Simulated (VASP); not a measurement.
# La3In (P1) in VASP: notebook

Runs on La3In. Level: PBEsol. Tasks: single point.

Program: VASP 6.6.1. These are calculated values, not measurements. Logs are shortened: lines on timing, memory, paths and dates and some standing lists are left out, and cuts for length are marked.

### Step 1. The structure

The typed cell holds 4 atoms: a = 5.140 Å, b = 5.057 Å, c = 5.068 Å, α = 88.23°, β = 90.50°, γ = 90.73°.

### Step 2. Single point, PBEsol

INCAR

```
SYSTEM = La3In
PREC = Accurate ; ENCUT = 520
EDIFF = 1E-7 ; ISMEAR = -1
SIGMA = 0.15 ; LREAL = .FALSE.
LASPH = .TRUE. ; NELM = 100
ALGO = Normal ; ISIF = 2
LWAVE = .FALSE. ; LCHARG = .FALSE.
GGA = PS ; NBANDS = 31
```

KPOINTS

```
Automatic mesh
0
G
  3 3 3
  0 0 0
```

POSCAR

```
La3In
1.0
    5.1397000000     -0.0324500000     -0.0218900000
   -0.0324500000      5.0567800000      0.0779700000
   -0.0218900000      0.0779700000      5.0674200000
La In
3 1
Direct
    0.0100747189      0.5370961816      0.5174792349
    0.5018900000      0.9971600000      0.4810300000
    0.5227700000      0.5214200000      0.9688300000
    0.0062000000      0.0023400000      0.0235400000
```

Potentials or basis: VASP PAW PBE potentials, release 64 (La, In_d).

Started as:

```sh
$ cat potpaw_PBE.64/La/POTCAR potpaw_PBE.64/In_d/POTCAR > POTCAR
$ mpirun -np 1 vasp_std > vasp.out
```

OUTCAR:

```text
SYSTEM = La3In
   PREC = Accurate
   ENCUT = 520
   EDIFF = 1E-7
   ISMEAR = -1
   LREAL = .FALSE.
   LASPH = .TRUE.
   NELM = 100
   ISIF = 2
   GGA = PS

 ion  position               nearest neighbor table
   1  0.010  0.537  0.517-   4 3.38   3 3.41   2 3.42   3 3.47   2 3.52   4 3.53   4 3.67   4 3.74

   2  0.502  0.997  0.481-   3 3.40   1 3.42   4 3.43   4 3.49   1 3.52   3 3.60   3 3.65   3 3.68
                             4 3.76   4 3.77
   3  0.523  0.521  0.969-   2 3.40   1 3.41   4 3.47   1 3.47   2 3.60   4 3.64   4 3.64   2 3.65
                             2 3.68   4 3.72
   4  0.006  0.002  0.024-   1 3.38   2 3.43   3 3.47   2 3.49   1 3.53   3 3.64   3 3.64   1 3.67
                             3 3.72   1 3.74   2 3.76   2 3.77

  LATTYP: Found a triclinic cell.
 ALAT       =     5.0680670822
 B/A-ratio  =     1.3907937788
 C/A-ratio  =     3.0569443952
 COS(alpha) =     0.0009860229
 COS(beta)  =     0.6772509558
 COS(gamma) =     0.6968965923

  Lattice vectors:

 A1 = (   0.0218900000,  -0.0779700000,  -5.0674200000)
 A2 = (  -0.0105600000,   4.9788100000,  -4.9894500000)
 A3 = (   5.2483800000, -10.3019500000, -10.3126700000)

Analysis of symmetry for initial positions (statically):
=====================================================================
 Subroutine PRICEL returns:
 Original cell was already a primitive cell.

 Routine SETGRP: Setting up the symmetry group for a
 triclinic supercell.

 Subroutine GETGRP returns: Found  1 space group operations
 (whereof  1 operations were pure point group operations)
 out of a pool of  2 trial point group operations.

The static configuration has the point symmetry C_1 .

Analysis of symmetry for dynamics (positions and initial velocities):
=====================================================================
 Subroutine PRICEL returns:
 Original cell was already a primitive cell.

 Routine SETGRP: Setting up the symmetry group for a
 triclinic supercell.

 Subroutine GETGRP returns: Found  1 space group operations
 (whereof  1 operations were pure point group operations)
 out of a pool of  2 trial point group operations.

The dynamic configuration has the point symmetry C_1 .

 Subroutine INISYM returns: Found  1 space group operations
 (whereof  1 operations are pure point group operations),
 and found     1 'primitive' translations

----------------------------------------------------------------------------------------

                                     Primitive cell

  volume of cell :     131.6650

  direct lattice vectors                    reciprocal lattice vectors
     5.139700000 -0.032450000 -0.021890000     0.194575187  0.001235947  0.000821500
    -0.032450000  5.056780000  0.077970000     0.001235947  0.197809080 -0.003038256
    -0.021890000  0.077970000  5.067420000     0.000821500 -0.003038256  0.197389377

  length of vectors
     5.139849051  5.057485175  5.068067082     0.194580847  0.197836272  0.197414467

  position of ions in fractional coordinates (direct lattice)
     0.010074719  0.537096182  0.517479235
     0.501890000  0.997160000  0.481030000
     0.522770000  0.521420000  0.968830000
     0.006200000  0.002340000  0.023540000

  ion indices of the primitive-cell ions
   primitive index   ion index
                 1           1
                 2           2
                 3           3
                 4           4

----------------------------------------------------------------------------------------

 KPOINTS: Automatic mesh

Automatic generation of k-mesh.
 Grid dimensions read from file:
 generate k-points for:    3    3    3

 Generating k-lattice:

  Cartesian coordinates                     Fractional coordinates (reciprocal lattice)
     0.064858396  0.000411982  0.000273833     0.333333333 -0.000000000 -0.000000000
     0.000411982  0.065936360 -0.001012752    -0.000000000  0.333333333 -0.000000000
     0.000273833 -0.001012752  0.065796459    -0.000000000  0.000000000  0.333333333

  Length of vectors
     0.064860282  0.065945424  0.065804822

  Shift w.r.t. Gamma in fractional coordinates (k-lattice)
     0.000000000  0.000000000  0.000000000

 Subroutine IBZKPT returns following result:
 ===========================================

 Found     14 irreducible k-points:

 Following reciprocal coordinates:
            Coordinates               Weight
  0.000000  0.000000  0.000000      1.000000
  0.333333 -0.000000 -0.000000      2.000000
  0.000000  0.333333  0.000000      2.000000
  0.333333  0.333333  0.000000      2.000000
 -0.333333  0.333333  0.000000      2.000000
  0.000000  0.000000  0.333333      2.000000
  0.333333  0.000000  0.333333      2.000000
 -0.333333  0.000000  0.333333      2.000000
  0.000000  0.333333  0.333333      2.000000
  0.333333  0.333333  0.333333      2.000000
 -0.333333  0.333333  0.333333      2.000000
 -0.000000 -0.333333  0.333333      2.000000
  0.333333 -0.333333  0.333333      2.000000
 -0.333333 -0.333333  0.333333      2.000000
   k-points           NKPTS =     14   k-points in BZ     NKDIM =     14   number of bands    NBANDS=     31
   number of dos      NEDOS =    301   number of ions     NIONS =      4
   total plane-waves  NPLWV =  64000
   dimension x,y,z NGX =    40 NGY =   40 NGZ =   40
   dimension x,y,z NGXF=    80 NGYF=   80 NGZF=   80
   ions per type =               3   1
   NGX,Y,Z   is equivalent  to a cutoff of  12.94, 13.15, 13.12 a.u.
   NGXF,Y,Z  is equivalent  to a cutoff of  25.88, 26.30, 26.24 a.u.
 SYSTEM =  La3In
   PREC   = accura    normal or accurate (medium, high low for compatibility)
   ISTART =      0    job   : 0-new  1-cont  2-samecut
   ICHARG =      2    charge: 1-file 2-atom 10-const
   ISPIN  =      1    spin polarized calculation?
   LNONCOLLINEAR =      F non collinear calculations
   LSORBIT =      F    spin-orbit coupling
   LASPH  =      T    aspherical Exc in radial PAW
   ENCUT  =  520.0 eV  38.22 Ry    6.18 a.u.   9.56  9.40  9.42*2*pi/ulx,y,z
   NELM   =    100;   NELMIN=  2; NELMDL= -5     # of ELM steps
   EDIFF  = 0.1E-06   stopping-criterion for ELM
   LREAL  =      F    real-space projection
   EDIFFG = 0.1E-05   stopping-criterion for IOM
   NSW    =      0    number of steps for IOM
   IBRION =     -1    ionic relax: 0-MD 1-quasi-New 2-CG
   NFREE  =      0    steps in history (QN), initial steepest desc. (CG)
   ISIF   =      2    stress and relaxation
   ISYM   =      2    0-nonsym 1-usesym 2-fastsym
   POTIM  = 0.5000    time-step for ionic-motion
   TEBEG  =    0.0;   TEEND  =   0.0 temperature during run
   PSTRESS=    0.0 pullay stress
   NELECT =      46.0000    total number of electrons
   NUPDOWN=      -1.0000    fix difference up-down
   EMIN   =  10.00;   EMAX   =-10.00  energy-range for DOS
   EFERMI =   0.00;   METHOD = LEGACY
   ISMEAR =    -1;   SIGMA  =   0.15  broadening in eV -4-tet -1-fermi 0-gaus
   EFERMI_NEDOS =   21; number of points for ismear=-14 and -15
   IALGO  =     38    algorithm
   IMIX   =      4    mixing-type and parameters
     AMIX     =   0.40;   BMIX     =  1.00
     AMIX_MAG =   1.60;   BMIX_MAG =  1.00
  volume/ion in A,a.u.               =      32.92       222.13
  Fermi-wavevector in a.u.,A,eV,Ry     =   1.153021  2.178894 18.088372  1.329458
  Thomas-Fermi vector in A             =   2.289668
   LORBIT       =      0    0 simple, 1 ext, 2 COOP (PROOUT), +10 PAW based schemes
   GGA     = PS    functional components
   LHFCALC =     F    Hartree Fock is set to
   AEXX    =    0.0000 exact exchange contribution
   IVDW    =     0    specifies the selected vdW correction
   LEPSILON=     F    determine dielectric tensor
   LRPA    =     F    only Hartree local field effects (RPA)
 non-spin polarized calculation
  energy-cutoff  :      520.00
  volume of cell :      131.67
 maximum number of plane-waves:      3579
 NGX is ok and might be reduce to    40
   NGX = 19   NGY = 19   NGZ = 19

 number of electron      46.0000006 magnetization

 Free energy of the ion-electron system (eV)
  ---------------------------------------------------
  ext. energy  EPLUGINS =         0.00000000
  ---------------------------------------------------
  free energy    TOTEN  =       -20.30230825 eV

  energy without entropy =      -19.89144982  energy(sigma->0) =      -20.09687903

 E-fermi :   7.9945     XC(G=0):  -9.9928

 val. band max:        7.9810950224   @ k =  -0.3333   0.0000   0.3333
 cond. band min:       7.9993964843   @ k =   0.3333   0.3333   0.3333
 fundamental gap:      0.0183014619
 Fermi energy:         7.9945487323

 k-point     1 :       0.0000    0.0000    0.0000
  band No.  band energies     occupation
      1     -24.9036      2.00000
      2     -24.5691      2.00000
      3     -24.5634      2.00000
      4      -9.2111      2.00000
      5      -9.1763      2.00000
      6      -9.0395      2.00000
[... 23 lines left out ...]
     30       9.8435      0.00001
     31       9.8712      0.00001

 k-point     2 :       0.3333   -0.0000   -0.0000
  band No.  band energies     occupation
      1     -24.8359      2.00000
      2     -24.6413      2.00000
      3     -24.5611      2.00000
      4      -9.1431      2.00000
      5      -8.9225      2.00000
      6      -8.8795      2.00000
[... 23 lines left out ...]
     30       9.7208      0.00002
     31       9.7698      0.00001

 k-point     3 :       0.0000    0.3333    0.0000
  band No.  band energies     occupation
      1     -24.8462      2.00000
      2     -24.6246      2.00000
      3     -24.5664      2.00000
      4      -9.0668      2.00000
      5      -8.9961      2.00000
      6      -8.8493      2.00000
[... 23 lines left out ...]
     30       9.7630      0.00002
     31       9.7795      0.00001

 k-point     4 :       0.3333    0.3333    0.0000
  band No.  band energies     occupation
      1     -24.7825      2.00000
      2     -24.6532      2.00000
      3     -24.6019      2.00000
      4      -9.1256      2.00000
      5      -8.9018      2.00000
      6      -8.8014      2.00000
[... 295 lines left out ...]
     30       9.7128      0.00002
     31       9.7778      0.00001

 k-point    13 :       0.3333   -0.3333    0.3333
  band No.  band energies     occupation
      1     -24.7460      2.00000
      2     -24.6569      2.00000
      3     -24.6318      2.00000
      4      -9.3969      2.00000
      5      -8.9268      2.00000
      6      -8.8918      2.00000
[... 23 lines left out ...]
     30       9.7168      0.00002
     31       9.7714      0.00001

 k-point    14 :      -0.3333   -0.3333    0.3333
  band No.  band energies     occupation
      1     -24.7430      2.00000
      2     -24.6604      2.00000
      3     -24.6314      2.00000
      4      -9.3706      2.00000
      5      -8.9392      2.00000
      6      -8.9057      2.00000
[... 23 lines left out ...]
     30       9.6878      0.00003
     31       9.7927      0.00001

------------------------ aborting loop because EDIFF is reached ----------------------------------------

  FORCE on cell =-STRESS in cart. coord.  units (eV):
  Direction    XX          YY          ZZ          XY          YZ          ZX
  --------------------------------------------------------------------------------------
  -------------------------------------------------------------------------------------
  Total       -1.8386582     -1.6331951     -1.5051098      0.2997595     -0.7045600      0.2223544
  in kB      -22.3738707    -19.8736749    -18.3150590      3.6476498     -8.5734990      2.7057386
  external PRESSURE =     -20.1875348 kB  Pullay stress =       0.0000000 kB

 VOLUME and BASIS-vectors are now :
 -----------------------------------------------------------------------------
  energy-cutoff  :      520.00
  volume of cell :      131.67
      direct lattice vectors                 reciprocal lattice vectors
     5.139700000 -0.032450000 -0.021890000     0.194575187  0.001235947  0.000821500
    -0.032450000  5.056780000  0.077970000     0.001235947  0.197809080 -0.003038256
    -0.021890000  0.077970000  5.067420000     0.000821500 -0.003038256  0.197389377

 POSITION                                       TOTAL-FORCE (eV/Angst)
 -----------------------------------------------------------------------------------
      0.02302      2.75600      2.66394         0.006448     -0.442471     -0.181243
      2.53668      5.06364      2.50434         0.086665      0.450060      0.051477
      2.64875      2.69528      4.93868        -0.139265     -0.257138      0.497123
      0.03127      0.01347      0.11933         0.046153      0.249550     -0.367357
 -----------------------------------------------------------------------------------
    total drift:                                0.000321     -0.000015      0.000128

  FREE ENERGIE OF THE ION-ELECTRON SYSTEM (eV)
  ---------------------------------------------------
  free  energy   TOTEN  =       -20.3023082505 eV

  energy  without entropy=      -19.8914498184  energy(sigma->0) =      -20.09687903
```

It took 2 min on 1 thread of Intel Xeon 6975P-C, shared host; peak memory 0.28 GiB.

Results:

- Free energy: -20.3023 eV
- Pressure: -2.0 GPa
- Largest force: 0.577 eV/Å
- Band gap on the k mesh: none (metal or under the smearing width)

Forces on the atoms (eV/Å):
```
La   0.006 -0.442 -0.181
La   0.087  0.450  0.051
La  -0.139 -0.257  0.497
In   0.046  0.250 -0.367
```

Stress tensor (GPa, compression positive):
```
-2.24  0.36  0.27
 0.36 -1.99 -0.86
 0.27 -0.86 -1.83
```

Caveat: the k mesh is coarse (spacing up to 0.41 Å⁻¹), so the values aren't converged; the PAW data sets were made with another functional, which shifts forces and pressure a little.

### Step 3. Single point, PBEsol

INCAR

```
SYSTEM = La3In
PREC = Accurate
ENCUT = 520
EDIFF = 1E-6
ISMEAR = -1
SIGMA = 0.15
LREAL = .False.
LASPH = .True.
NELM = 60
ALGO = Normal
ISIF = 2
LWAVE = .False.
LCHARG = .False.
GGA = PS
NBANDS = 31
```

KPOINTS

```
regular mesh
0
Gamma
  3 3 3
  0 0 0
```

POSCAR, as its differences from that of step 2:

```diff
@@ -8,3 +8,3 @@
 Direct
-    0.0100747189      0.5370961816      0.5174792349
+    0.0100252811      0.5291838184      0.5176007651
     0.5018900000      0.9971600000      0.4810300000
```

Potentials or basis: VASP PAW PBE potentials, release 64 (La, In_d).

Started as:

```sh
$ cat potpaw_PBE.64/La/POTCAR potpaw_PBE.64/In_d/POTCAR > POTCAR
$ mpirun -np 1 vasp_std > vasp.out
```

Run time: 1.8 min. Hardware: 1 thread of Intel Xeon 6975P-C, shared host; peak memory 0.27 GiB.

The run converged. Its results:

* Free energy: -20.3184 eV
* Pressure: -2.1 GPa
* Largest force: 0.564 eV/Å
* Band gap on the k mesh: none (metal or under the smearing width)

Forces in eV/Å, atoms in the order of the input:
```
La   0.005 -0.363 -0.188
La   0.086  0.403  0.052
La  -0.137 -0.246  0.489
In   0.047  0.206 -0.352
```

Stress tensor (GPa, compression positive):
```
-2.25  0.36  0.27
 0.36 -2.02 -0.82
 0.27 -0.82 -1.94
```

Levels at points of the mesh, in eV from the Fermi level:
```csv
k point,band 20,band 21,band 22,band 23,band 24,band 25,band 26,band 27
"(0.00, 0.00, 0.00)",-1.00,-0.96,-0.94,-0.86,-0.83,0.75,0.77,0.85
```

Caveat: the k mesh is coarse (spacing up to 0.41 Å⁻¹), so the values aren't converged; the PAW data sets were made with another functional, which shifts forces and pressure a little. Spin-orbit coupling is left out, which matters for the levels of La.

### Step 4. Single point, PBEsol

This run uses another cell than the first one, of 33.08 Å³/atom, 1.005 times its volume.

INCAR

```
SYSTEM = La3In
PREC     = Accurate       ! precision mode
ENCUT    = 520            ! plane-wave cutoff, eV
EDIFF    = 1E-6           ! SCF threshold, eV
ISMEAR   = -1             ! smearing method
SIGMA    = 0.15           ! smearing width, eV
LREAL    = .FALSE.        ! projectors in reciprocal space
LASPH    = .TRUE.         ! aspherical terms in the spheres
NELM     = 80             ! most SCF steps
ALGO     = Normal         ! electronic algorithm
ISIF     = 2              ! what is computed and relaxed
LWAVE    = .FALSE.        ! write WAVECAR
LCHARG   = .FALSE.        ! write CHGCAR
GGA      = PS             ! functional
NBANDS   = 31             ! bands
```

KPOINTS

```
Automatic mesh
0
G
  3 3 3
  0 0 0
```

POSCAR

```
La3In
1.0
    5.1482519292     -0.0325039934     -0.0219264227
   -0.0325039934      5.0651939589      0.0780997340
   -0.0219264227      0.0780997340      5.0758516628
La In
3 1
Direct
    0.0100500000      0.5331400000      0.5175400000
    0.5018900000      0.9971600000      0.4810300000
    0.5227700000      0.5214200000      0.9688300000
    0.0062000000      0.0023400000      0.0235400000
```

Started as:

```sh
$ cat potpaw_PBE.64/La/POTCAR potpaw_PBE.64/In_d/POTCAR > POTCAR
$ mpirun -np 1 vasp_std > vasp.out
```

Run time: 2 min. Hardware: 1 thread of Intel Xeon 6975P-C, shared host; peak memory 0.27 GiB.

Results (log left out):

```yaml
Free_energy: -20.3021 eV
Pressure: -2.2 GPa
Largest_force: 0.569 eV/Å
Band_gap_on_the_k_mesh: none (metal or under the smearing width)
```

Forces in eV/Å, atoms in the order of the input:
```
La   0.005 -0.398 -0.187
La   0.086  0.425  0.048
La  -0.136 -0.248  0.494
In   0.045  0.220 -0.355
```

Stress tensor (GPa, compression positive):
```
-2.41  0.36  0.26
 0.36 -2.17 -0.82
 0.26 -0.82 -2.06
```

Levels at points of the mesh, in eV from the Fermi level:
```
           k point  band 20  band 21  band 22  band 23  band 24  band 25  band 26  band 27
(0.00, 0.00, 0.00)    -0.99    -0.95    -0.93    -0.85    -0.82     0.74     0.77     0.84
```

Caveat: the k mesh is coarse (spacing up to 0.41 Å⁻¹), so the values aren't converged; the PAW data sets were made with another functional, which shifts forces and pressure a little.
